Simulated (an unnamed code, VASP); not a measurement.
# Ta2TeSeN2 in two plane-wave programs, part 2 of 2

One calculation is typed for both programs; each brings its own data sets. How far apart do they land? Of the first pair: The structure shown is the start of the unnamed-code relaxation below; VASP solves that cell, so the two are compared at the walk's first step.

VASP 6.6.1 and the unnamed code.

So far: The starting structure; the unnamed code: relaxation, PBE; VASP: single point, PBE, start cell, pair 1.

### 4. Differences

Known differences besides the potentials themselves: the unnamed code cuts the interaction across the vacuum, VASP repeats the sheet with a dipole correction (LDIPOL); the data sets hold 68 valence electrons in the unnamed code (on its default PAW (the set named soft_2) files) and 44 in VASP; the cutoff is 420 eV in the unnamed code and 520 eV in VASP. Total energies have different zeros and are not compared.

Forces (eV/Å; atoms numbered as in POSCAR):

```
atom       unnamed x, y, z          VASP x, y, z
 Ta1  0.000, 0.000, -1.088  0.000, 0.000, -1.173
 Ta2   0.000, 0.000, 2.477   0.000, 0.000, 2.573
 Te3  0.000, 0.000, -0.620  0.000, 0.000, -0.651
 Se4  0.000, 0.000, -1.234  0.000, 0.000, -1.215
  N5   0.000, 0.000, 0.233   0.000, 0.000, 0.233
  N6   0.000, 0.000, 0.233   0.000, 0.000, 0.233
```

The forces differ by 31 meV/Å r.m.s., which is 4.2 % of the r.m.s. force of 0.746 eV/Å (both taken over all components). Where the cell holds vacuum, a pressure given here is an average over it and none of the material.

### 5. Further runs

Further runs change the set-up of one program: the unnamed code's method, potentials or start, or VASP's data sets, cutoff or form of LDA. The table gives that difference for each run.

```
                                                                        run  r.m.s. force difference (meV/Å)
                                                                   as above                               31
VASP with the data sets Ta, Te_sv_GW, Se_sv_GW and N and a cutoff of 620 eV                               41
```

### 6. The unnamed code: relaxation, PBE

This run makes the geometry at which the two programs are then compared.

The structure compared here is the end of the unnamed-code relaxation.

This is the run of step 2 again, met here at its other cell.

### 7. VASP: single point, PBE, relaxed cell, pair 2

The same cell, functional, mesh and smearing now go to VASP, with its own data sets.

INCAR

```
SYSTEM = Ta2TeSeN2
PREC = Accurate
ENCUT = 520
EDIFF = 1E-06
NELM = 120
ISMEAR = -1
SIGMA = 0.05
LREAL = .FALSE.
ALGO = Normal
GGA = PE
NBANDS = 28
LASPH = .TRUE.
LORBIT = 11
LWAVE = .FALSE.
LCHARG = .FALSE.
ISIF = 2
LDIPOL = .TRUE.
IDIPOL = 3
DIPOL = 0.5 0.5 0.31
LVHAR = .TRUE.
GGA_COMPAT = .FALSE.
NELMDL = -8
KPAR = 2
```

POSCAR

```
Ta2TeSeN2
1.0
    3.5105505608      0.0000000000      0.0000000000
    0.0000000000      3.5105505608      0.0000000000
    0.0000000000      0.0000000000     34.9977033594
Ta Te Se N
2 1 1 2
Direct
    0.0000000000      0.0000000000      0.2796820323
    0.5000000000      0.5000000000      0.3437660356
    0.5000000000      0.5000000000      0.2286101716
    0.0000000000      0.0000000000      0.3873119182
    0.5000000000      0.0000000000      0.3112813217
    0.0000000000      0.5000000000      0.3112813217
```

KPOINTS

```
Automatic mesh
0
Gamma
8 8 1
0 0 0
```

Potentials, in the order of the species: Ta_pv, Te, Se and N (PBE family, release 64).

The run is started by

```
mpirun -np 2 vasp_std
```

Numbers of over 12 decimals in the logs are rounded to 6 here.

Output:

```text
[... set-up lines as in an earlier step ...]
 entering main loop
       N       E                     dE             d eps       ncg     rms          rms(c)
DAV:   1     0.337597238449E+03    0.33760E+03   -0.19504E+04  1064   0.119E+03
DAV:   2    -0.108011625184E+02   -0.34840E+03   -0.33974E+03  1156   0.254E+02
DAV:   3    -0.594668294301E+02   -0.48666E+02   -0.48346E+02  1060   0.944E+01
DAV:   4    -0.614906772172E+02   -0.20238E+01   -0.20113E+01  1120   0.209E+01
[...]
DAV:  28    -0.510027197719E+02   -0.46799E-05   -0.99414E-08   568   0.122E-03    0.124E-03
DAV:  29    -0.510027228381E+02   -0.30662E-05   -0.11163E-07   596   0.154E-03    0.155E-03
DAV:  30    -0.510027233092E+02   -0.47112E-06   -0.99316E-09   504   0.574E-04
   1 F= -.51002723E+02 E0= -.50990286E+02  d E =-.248743E-01
```

Parts of OUTCAR (step 7):

```text
  Total        0.2405461      0.2405461      0.2499783      0.0000000      0.0000000     -0.0000000
  in kB        0.8935501      0.8935501      0.9285876      0.0000000      0.0000000     -0.0000000
  external PRESSURE =       0.9052293 kB  Pullay stress =       0.0000000 kB

 POSITION                                       TOTAL-FORCE (eV/Angst)
 -----------------------------------------------------------------------------------
      0.00000      0.00000      9.78823         0.000000     -0.000000     -0.066856
      1.75528      1.75528     12.03102         0.000000      0.000000      0.080993
      1.75528      1.75528      8.00083         0.000000     -0.000000     -0.030735
      0.00000      0.00000     13.55503         0.000000     -0.000000      0.013694
      1.75528      0.00000     10.89413         0.000000     -0.000000      0.001452
      0.00000      1.75528     10.89413         0.000000     -0.000000      0.001452
 -----------------------------------------------------------------------------------
    total drift:                                0.000000      0.000000      0.000353

  FREE ENERGIE OF THE ION-ELECTRON SYSTEM (eV)
  ---------------------------------------------------
  free  energy   TOTEN  =       -51.0027233092 eV

  energy  without entropy=      -50.9778489825  energy(sigma->0) =      -50.99028615

[... 1 part as in an earlier step ...]

[... 2 further parts left out ...]
[key lines of the parts left out:]
E-fermi :  -2.1444
```

### 8. Differences

What differs besides the data sets and the points named for the pairs above, as far as they apply: the data sets hold 68 valence electrons in the unnamed code (on its default PAW (the set named soft_2) files) and 44 in VASP. Total energies have different zeros and are not compared.

Forces (eV/Å; atoms numbered as in POSCAR):

| atom | unnamed code x, y, z | VASP x, y, z |
| --- | --- | --- |
| Ta1 | 0.000, 0.000, 0.006 | 0.000, 0.000, -0.067 |
| Ta2 | 0.000, 0.000, -0.009 | 0.000, 0.000, 0.081 |
| Te3 | 0.000, 0.000, -0.003 | 0.000, 0.000, -0.031 |
| Se4 | 0.000, 0.000, -0.001 | 0.000, 0.000, 0.014 |
| N5 | 0.000, 0.000, 0.004 | 0.000, 0.000, 0.001 |
| N6 | 0.000, 0.000, 0.004 | 0.000, 0.000, 0.001 |

The forces differ by 28 meV/Å r.m.s., where the r.m.s. force is 0.003 eV/Å in the unnamed code and 0.026 eV/Å in VASP: the atoms lie near their places of rest in the unnamed code, so a percentage would say little (all taken over all components). Where the cell holds vacuum, a pressure given here is an average over it and none of the material.

### 9. Results

| Item | Value |
| --- | --- |
| r.m.s. force difference (single point, PBE, start cell, pair 1) | 4.2 % of the r.m.s. force |
| r.m.s. force difference (single point, PBE, relaxed cell, pair 2) | 28 meV/Å |

In words: The r.m.s. force difference is 28 meV/Å (single point, PBE, relaxed cell, pair 2), beyond the 12 meV/Å picked in this series as the mark of a large difference. The data sets hold unlike numbers of valence electrons (68 in the unnamed code and 44 in VASP), so part of the differences may come from the potentials. Single point, PBE, start cell, pair 1, VASP with the data sets Ta, Te_sv_GW, Se_sv_GW and N and a cutoff of 620 eV: r.m.s. force difference goes from 31 to 41 meV/Å. What causes the difference of the single point, PBE, relaxed cell, pair 2 pair stays open here. Such differences can come from data sets, numerical settings and the points named under the comparisons, not from the functional's error against experiment.

[Lines on the potential files, build, host, timing and source positions are cut from VASP's logs without a mark.]

[Logs are printed without paths, hosts, clocks, repeated set-up lines and the standing remarks that a program may print on its own settings, such as how far it seeks lower states.]

[Hosts, paths, dates, database ids (printed as entryN), source tags and the programs' standing remarks are cut or masked in the printed files.]

[VASP runs that did not converge can be left out without a line of their own.]
